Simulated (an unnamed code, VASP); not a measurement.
# TlSn in VASP and in the unnamed code

INCAR

```
  ALGO = Normal
  EDIFF = 1E-6
  ENCUT = 520
  GGA = PS
  ISIF = 2
  ISMEAR = 0
  LASPH = T
  LCHARG = F
  LREAL = F
  LWAVE = F
  NBANDS = 20
  NELM = 60
  PREC = Accurate
  SIGMA = 0.05
```

KPOINTS

```
k-points
0
Gamma
  6 6 5
```

POSCAR

```
TlSn
1.0
    3.5843526815      0.0000000000      0.0000000000
    0.0000000000      3.5843526815      0.0000000000
    0.0000000000      0.0000000000      4.3382335559
Tl Sn
1 1
Direct
    0.0000000000      0.0000000000      0.0000000000
    0.5000000000      0.5000000000      0.5000000000
```

Input for the unnamed code:

```yaml
crystal:
  lattice:
    - [3.584352681460339, 0.0, 0.0]
    - [0.0, 3.584352681460339, 0.0]
    - [0.0, 0.0, 4.3382335558641945]
  atoms:
    - { symbol: Tl, position: [0.0, 0.0, 0.0] }
    - { symbol: Sn, position: [0.5, 0.5, 0.5] }
basis:
  ecutwfc: 500.0
kpoints:
  mp_grid:
    grid: [6, 6, 5]
hamiltonian:
  xc: pbesol
  pseudopotentials:
    kind: paw
scf:
  occupations:
    method: gaussian
    width: 0.05
output:
  stress: true
```

Alike in both runs: task single point; functional PBEsol; k mesh 6 × 6 × 5; occupations gaussian, width 0.05 eV; no spin polarisation.

```csv
,VASP,unnamed code
version,VASP 6.6.1,unnamed code
potentials or method,"VASP PAW PBE potentials, release 64 (Tl_d, Sn_d)","plane waves, PAW"
plane-wave cutoff (eV),520,500
valence electrons in the cell,27,27
```

|  | VASP | unnamed code | unnamed code less VASP |
| --- | --- | --- | --- |
| pressure (GPa) | -0.7 | -0.6 | +0.07 |
| largest component of the traceless stress (GPa) | 0.09 | 0.09 | +0.002 |

Caveats: the PAW data sets were made with another functional, which shifts forces and pressure a little (VASP). The runs have no spin-orbit coupling, so splittings on Tl are missing.
